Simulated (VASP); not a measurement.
# SnAu3 (P6_3/mmc) in VASP: relaxation of shape and atoms at fixed volume with r2SCAN

Aim: the relaxation of shape and atoms at fixed volume of SnAu3 with r2SCAN.

Everything below comes from runs of VASP 6.6.1. Logs are shortened: lines on timing, memory, paths and dates and some standing lists are left out, and cuts for length are marked.

## Step 1: The cell of the first run

It takes space group P6_3/mmc (No. 194, hexagonal). Conventional cell: a = 5.775 Å, b = 5.775 Å, c = 4.965 Å, α = 90.00°, β = 90.00°, γ = 120.00°. Within 3.8 Å of Sn (site symmetry -6m2) lie 12 Au at 2.89 to 3.00 Å. Within 3.8 Å of Au (site symmetry mm2) lie 8 Au at 2.87 to 2.98 Å and 4 Sn at 2.89 to 3.00 Å.

## Step 2: Relaxation of shape and atoms at fixed volume, r2SCAN (17.92 Å³/atom)

Contents of POSCAR:

```
SnAu3
1.0
    5.7745478565      0.0000000000      0.0000000000
   -2.8872739283      5.0009051391      0.0000000000
    0.0000000000      0.0000000000      4.9648460078
Sn Au
2 6
Direct
    0.3333333333      0.6666666667      0.7500000000
    0.6666666667      0.3333333333      0.2500000000
    0.1656308557      0.3312617113      0.2500000000
    0.6687382887      0.8343691443      0.2500000000
    0.1656308557      0.8343691443      0.2500000000
    0.8343691443      0.6687382887      0.7500000000
    0.3312617113      0.1656308557      0.7500000000
    0.8343691443      0.1656308557      0.7500000000
```

Contents of INCAR.step1:

```
ALGO     = Normal         # electronic algorithm
EDIFF    = 1E-5           # SCF threshold, eV
EDIFFG   = -0.005         # ionic threshold
ENCUT    = 550            # plane-wave cutoff, eV
GGA      = PE             # functional
GGA_COMPAT= F            
IBRION   = 2              # ionic algorithm
ISIF     = 3              # what is computed and relaxed
ISMEAR   = 0              # smearing method
KPAR     = 4            
LASPH    = T              # aspherical terms in the spheres
LCHARG   = F              # write CHGCAR
LREAL    = F              # projectors in reciprocal space
LWAVE    = T              # write WAVECAR
NELM     = 120            # most SCF steps
NELMIN   = 4            
NSW      = 100            # ionic steps
PREC     = Accurate       # precision mode
SIGMA    = 0.1            # smearing width, eV
```

Contents of INCAR.step2:

```
ALGO     = Normal         # electronic algorithm
EDIFF    = 1E-7           # SCF threshold, eV
EDIFFG   = -0.01          # ionic threshold
ENCUT    = 550            # plane-wave cutoff, eV
GGA_COMPAT= F            
IBRION   = 2              # ionic algorithm
ISIF     = 4              # what is computed and relaxed
ISMEAR   = 0              # smearing method
ISTART   = 1            
KPAR     = 4            
LASPH    = T              # aspherical terms in the spheres
LCHARG   = F              # write CHGCAR
LMIXTAU  = T            
LREAL    = F              # projectors in reciprocal space
LWAVE    = F              # write WAVECAR
METAGGA  = R2SCAN         # meta-GGA
NELM     = 120            # most SCF steps
NELMIN   = 4            
NSW      = 50             # ionic steps
PREC     = Accurate       # precision mode
SIGMA    = 0.1            # smearing width, eV
```

Contents of KPOINTS:

```
k-points
0
Gamma
  6 6 8
```

Potentials or basis: VASP PAW PBE potentials, release 64 (Sn_d, Au).

Command:

```
> cat potpaw_PBE.64/Sn_d/POTCAR potpaw_PBE.64/Au/POTCAR > POTCAR
> cp INCAR.step1 INCAR
> mpirun -np 4 vasp_std > vasp.out
> cp INCAR.step2 INCAR
> mpirun -np 4 vasp_std > vasp.out
```

OUTCAR:

```text
EDIFF = 1E-7
   EDIFFG = -0.01
   ENCUT = 550
   IBRION = 2
   ISIF = 4
   ISMEAR = 0
   ISTART = 1
   LASPH = T
   LREAL = F
   METAGGA = R2SCAN
   NELM = 120
   NELMIN = 4
   NSW = 50
   PREC = Accurate

 ion  position               nearest neighbor table
   1  0.333  0.667  0.750-   8 2.89   8 2.89   6 2.89   6 2.89   7 2.89   7 2.89   5 3.00   5 3.00
                             4 3.00   4 3.00   3 3.00   3 3.00
   2  0.667  0.333  0.250-   5 2.89   5 2.89   3 2.89   3 2.89   4 2.89   4 2.89   8 3.00   8 3.00
                             7 3.00   7 3.00   6 3.00   6 3.00
   3  0.166  0.331  0.250-   4 2.87   5 2.87   2 2.89   2 2.89   4 2.91   5 2.91   7 2.98   7 2.98
                             8 2.98   8 2.98   1 3.00   1 3.00
   4  0.669  0.834  0.250-   3 2.87   5 2.87   2 2.89   2 2.89   3 2.91   5 2.91   6 2.98   6 2.98
                             8 2.98   8 2.98   1 3.00   1 3.00
   5  0.166  0.834  0.250-   4 2.87   3 2.87   2 2.89   2 2.89   4 2.91   3 2.91   6 2.98   6 2.98
                             7 2.98   7 2.98   1 3.00   1 3.00
   6  0.834  0.669  0.750-   7 2.87   8 2.87   1 2.89   1 2.89   7 2.91   8 2.91   4 2.98   4 2.98
                             5 2.98   5 2.98   2 3.00   2 3.00
   7  0.331  0.166  0.750-   6 2.87   8 2.87   1 2.89   1 2.89   6 2.91   8 2.91   3 2.98   3 2.98
                             5 2.98   5 2.98   2 3.00   2 3.00
   8  0.834  0.166  0.750-   7 2.87   6 2.87   1 2.89   1 2.89   7 2.91   6 2.91   3 2.98   3 2.98
                             4 2.98   4 2.98   2 3.00   2 3.00

  LATTYP: Found a hexagonal cell.
 ALAT       =     5.7745478565
 C/A-ratio  =     0.8597809095

  Lattice vectors:

 A1 = (   5.7745478565,   0.0000000000,   0.0000000000)
 A2 = (  -2.8872739283,   5.0009051391,   0.0000000000)
 A3 = (   0.0000000000,   0.0000000000,   4.9648460078)

Analysis of symmetry for initial positions (statically):
=====================================================================
 Subroutine PRICEL returns:
 Original cell was already a primitive cell.

 Routine SETGRP: Setting up the symmetry group for a
 hexagonal supercell.

 Subroutine GETGRP returns: Found 24 space group operations
 (whereof 12 operations were pure point group operations)
 out of a pool of 24 trial point group operations.

The static configuration has the point symmetry D_3d.
 The point group associated with its full space group is D_6h.

Analysis of symmetry for dynamics (positions and initial velocities):
=====================================================================
 Subroutine PRICEL returns:
 Original cell was already a primitive cell.

 Routine SETGRP: Setting up the symmetry group for a
 hexagonal supercell.

 Subroutine GETGRP returns: Found 24 space group operations
 (whereof 12 operations were pure point group operations)
 out of a pool of 24 trial point group operations.

The dynamic configuration has the point symmetry D_3d.
 The point group associated with its full space group is D_6h.

 Subroutine INISYM returns: Found 24 space group operations
 (whereof 12 operations are pure point group operations),
 and found     1 'primitive' translations

----------------------------------------------------------------------------------------

                                     Primitive cell

  volume of cell :     143.3747

  direct lattice vectors                    reciprocal lattice vectors
     5.774547856  0.000000000  0.000000000     0.173173731  0.099981900  0.000000000
    -2.887273928  5.000905139  0.000000000     0.000000000  0.199963801  0.000000000
     0.000000000  0.000000000  4.964846008     0.000000000  0.000000000  0.201416116

  length of vectors
     5.774547856  5.774547857  4.964846008     0.199963801  0.199963801  0.201416116

  position of ions in fractional coordinates (direct lattice)
     0.333333333  0.666666667  0.750000000
     0.666666667  0.333333333  0.250000000
     0.165630856  0.331261711  0.250000000
     0.668738289  0.834369144  0.250000000
     0.165630856  0.834369144  0.250000000
     0.834369144  0.668738289  0.750000000
     0.331261711  0.165630856  0.750000000
     0.834369144  0.165630856  0.750000000

  ion indices of the primitive-cell ions
   primitive index   ion index
                 1           1
                 2           2
                 3           3
                 4           4
                 5           5
                 6           6
                 7           7
                 8           8

----------------------------------------------------------------------------------------

 KPOINTS: k-points

Automatic generation of k-mesh.
 Grid dimensions read from file:
 generate k-points for:    6    6    8

 Generating k-lattice:

  Cartesian coordinates                     Fractional coordinates (reciprocal lattice)
     0.028862289  0.016663650  0.000000000     0.166666667 -0.000000000  0.000000000
     0.000000000  0.033327300  0.000000000     0.000000000  0.166666667  0.000000000
     0.000000000  0.000000000  0.025177015     0.000000000  0.000000000  0.125000000

  Length of vectors
     0.033327300  0.033327300  0.025177015

  Shift w.r.t. Gamma in fractional coordinates (k-lattice)
     0.000000000  0.000000000  0.000000000

 Subroutine IBZKPT returns following result:
 ===========================================

 Found     35 irreducible k-points:

 Following reciprocal coordinates:
            Coordinates               Weight
  0.000000  0.000000  0.000000      1.000000
  0.166667  0.000000  0.000000      6.000000
  0.333333  0.000000  0.000000      6.000000
  0.500000  0.000000  0.000000      3.000000
  0.166667  0.166667  0.000000      6.000000
  0.333333  0.166667  0.000000     12.000000
[... 16 lines left out ...]
  0.166667  0.000000  0.375000     12.000000
  0.333333  0.000000  0.375000     12.000000
 [... further k-points ...]
   k-points           NKPTS =     35   k-points in BZ     NKDIM =     35   number of bands    NBANDS=     56
   number of dos      NEDOS =    301   number of ions     NIONS =      8
   total plane-waves  NPLWV =  92160
   dimension x,y,z NGX =    48 NGY =   48 NGZ =   40
   dimension x,y,z NGXF=    96 NGYF=   96 NGZF=   80
   ions per type =               2   6
   NGX,Y,Z   is equivalent  to a cutoff of  13.82, 13.82, 13.39 a.u.
   NGXF,Y,Z  is equivalent  to a cutoff of  27.64, 27.64, 26.79 a.u.
 SYSTEM =  unknown system
   PREC   = accura    normal or accurate (medium, high low for compatibility)
   ISTART =      1    job   : 0-new  1-cont  2-samecut
   ICHARG =      0    charge: 1-file 2-atom 10-const
   ISPIN  =      1    spin polarized calculation?
   LNONCOLLINEAR =      F non collinear calculations
   LSORBIT =      F    spin-orbit coupling
   LASPH  =      T    aspherical Exc in radial PAW
   ENCUT  =  550.0 eV  40.42 Ry    6.36 a.u.  11.04 11.04  9.49*2*pi/ulx,y,z
   NELM   =    120;   NELMIN=  4; NELMDL=  0     # of ELM steps
   EDIFF  = 0.1E-06   stopping-criterion for ELM
   LREAL  =      F    real-space projection
   EDIFFG = -.1E-01   stopping-criterion for IOM
   NSW    =     50    number of steps for IOM
   IBRION =      2    ionic relax: 0-MD 1-quasi-New 2-CG
   NFREE  =      1    steps in history (QN), initial steepest desc. (CG)
   ISIF   =      4    stress and relaxation
   ISYM   =      2    0-nonsym 1-usesym 2-fastsym
   POTIM  = 0.5000    time-step for ionic-motion
   TEBEG  =    0.0;   TEEND  =   0.0 temperature during run
   PSTRESS=    0.0 pullay stress
   NELECT =      94.0000    total number of electrons
   NUPDOWN=      -1.0000    fix difference up-down
   EMIN   =  10.00;   EMAX   =-10.00  energy-range for DOS
   EFERMI =   0.00;   METHOD = LEGACY
   ISMEAR =     0;   SIGMA  =   0.10  broadening in eV -4-tet -1-fermi 0-gaus
   EFERMI_NEDOS =   21; number of points for ismear=-14 and -15
   IALGO  =     38    algorithm
   IMIX   =      4    mixing-type and parameters
     AMIX     =   0.40;   BMIX     =  1.00
     AMIX_MAG =   1.60;   BMIX_MAG =  1.00
  volume/ion in A,a.u.               =      17.92       120.94
  Fermi-wavevector in a.u.,A,eV,Ry     =   1.422198  2.687564 27.519776  2.022646
  Thomas-Fermi vector in A             =   2.542927
   LORBIT       =      0    0 simple, 1 ext, 2 COOP (PROOUT), +10 PAW based schemes
   METAGGA = R2SCAN    functional components
   LHFCALC =     F    Hartree Fock is set to
   AEXX    =    0.0000 exact exchange contribution
   IVDW    =     0    specifies the selected vdW correction
   LEPSILON=     F    determine dielectric tensor
   LRPA    =     F    only Hartree local field effects (RPA)
 conjugate gradient relaxation of ions
 non-spin polarized calculation
 Gauss-broadening in eV      SIGMA  =   0.10
  energy-cutoff  :      550.00
  volume of cell :      143.37
 maximum number of plane-waves:      4221
 NGX is ok and might be reduce to    48
   NGX = 23   NGY = 23   NGZ = 19

--------------------------------------- Ionic step        1  -------------------------------------------

 number of electron      94.0000009 magnetization

 Free energy of the ion-electron system (eV)
  ---------------------------------------------------
  ext. energy  EPLUGINS =         0.00000000
  ---------------------------------------------------
  free energy    TOTEN  =      -352.79817985 eV

  energy without entropy =     -352.78726916  energy(sigma->0) =     -352.79272450

------------------------ aborting loop because EDIFF is reached ----------------------------------------

  FORCE on cell =-STRESS in cart. coord.  units (eV):
  Direction    XX          YY          ZZ          XY          YZ          ZX
  --------------------------------------------------------------------------------------
  -------------------------------------------------------------------------------------
  Total        8.0679381      8.0679381      7.4457561     -0.0000000      0.0000000      0.0000000
  in kB       90.1572705     90.1572705     83.2045360     -0.0000000      0.0000000      0.0000000
  external PRESSURE =      87.8396923 kB  Pullay stress =       0.0000000 kB
[... 111 lines left out ...]
  energy  without entropy=     -352.7883121481  energy(sigma->0) =     -352.79409286

--------------------------------------- Ionic step        4  -------------------------------------------

 number of electron      93.9999999 magnetization

 Free energy of the ion-electron system (eV)
  ---------------------------------------------------
  ext. energy  EPLUGINS =         0.00000000
  ---------------------------------------------------
  free energy    TOTEN  =      -352.79993772 eV

  energy without entropy =     -352.78826932  energy(sigma->0) =     -352.79410352

 E-fermi :  10.2971     XC(G=0): -13.4319

 val. band max:       10.2963030889   @ k =   0.1667   0.0000   0.1250
 cond. band min:      10.3989874554   @ k =   0.3333   0.1667   0.0000
 fundamental gap:      0.1026843665
 Fermi energy:        10.2971174924

 k-point     1 :       0.0000    0.0000    0.0000
  band No.  band energies     occupation
      1     -12.2512      2.00000
      2     -12.2382      2.00000
      3     -12.2228      2.00000
      4     -12.2228      2.00000
      5     -12.2061      2.00000
      6     -12.2061      2.00000
[... 1405 lines left out ...]
     55      16.0687      0.00000
     56      17.3511      0.00000

 [... further k-points ...]

------------------------ aborting loop because EDIFF is reached ----------------------------------------

  FORCE on cell =-STRESS in cart. coord.  units (eV):
  Direction    XX          YY          ZZ          XY          YZ          ZX
  --------------------------------------------------------------------------------------
  -------------------------------------------------------------------------------------
  Total        7.7617202      7.7617202      7.7506618     -0.0000000      0.0000000     -0.0000000
  in kB       86.7353587     86.7353587     86.6117847     -0.0000000      0.0000000     -0.0000000
  external PRESSURE =      86.6941674 kB  Pullay stress =       0.0000000 kB
[... 23 lines left out ...]
  FREE ENERGIE OF THE ION-ELECTRON SYSTEM (eV)
  ---------------------------------------------------
  free  energy   TOTEN  =      -352.7999377229 eV

  energy  without entropy=     -352.7882693182  energy(sigma->0) =     -352.79410352

 reached required accuracy - stopping structural energy minimisation
```

Wall time 48 min (4 MPI ranks of Oxide Virtual Turin-like, shared host); peak memory 0.47 GiB.

Results:

| Property | Result |
| --- | --- |
| Free energy | -352.7999 eV |
| Energy gained by relaxing | 0.2 meV/atom |
| Ionic steps | 4 |
| Pressure after relaxing | 8.7 GPa |
| Largest force after relaxing | 0.004 eV/Å |
| Band gap on the k mesh | zero (bands 47 and 48 overlap by 3.25 eV) |

Forces on the atoms (eV/Å):
```
Sn   0.000  0.000  0.000
Sn   0.000  0.000  0.000
Au   0.000 -0.004  0.000
Au   0.003  0.002  0.000
Au  -0.003  0.002  0.000
Au   0.000  0.004  0.000
Au  -0.003 -0.002  0.000
Au   0.003 -0.002  0.000
```

Step by step:
| step | energy change (eV) | largest force (eV/Å) | pressure (GPa) | volume (Å³) |
| --- | --- | --- | --- | --- |
| 1 | 0.0000 | 0.0187 | 8.78 | 143.37 |
| 2 | -0.0012 | 0.0017 | 8.73 | 143.37 |
| 3 | -0.0017 | 0.0168 | 8.67 | 143.37 |
| 4 | -0.0018 | 0.0036 | 8.67 | 143.37 |

Final structure:
```cif
data_structure
_symmetry_space_group_name_H-M 'P 1'
_symmetry_Int_Tables_number 1
_cell_length_a 5.7906
_cell_length_b 5.7906
_cell_length_c 4.9374
_cell_angle_alpha 90.000
_cell_angle_beta 90.000
_cell_angle_gamma 120.000
_cell_volume 143.37
loop_
_atom_site_label
_atom_site_type_symbol
_atom_site_fract_x
_atom_site_fract_y
_atom_site_fract_z
_atom_site_occupancy
Sn1 Sn 0.33333 0.66667 0.75000 1
Sn2 Sn 0.66667 0.33333 0.25000 1
Au1 Au 0.16573 0.33145 0.25000 1
Au2 Au 0.66855 0.83427 0.25000 1
Au3 Au 0.16573 0.83427 0.25000 1
Au4 Au 0.83427 0.66855 0.75000 1
Au5 Au 0.33145 0.16573 0.75000 1
Au6 Au 0.83427 0.16573 0.75000 1
```

Caveat: the PAW data sets were made with another functional, which shifts forces and pressure a little; spin-orbit coupling is left out, which moves the levels of the heavy elements.

The gap in the log of VASP goes by the Fermi energy; the results here count the filled bands.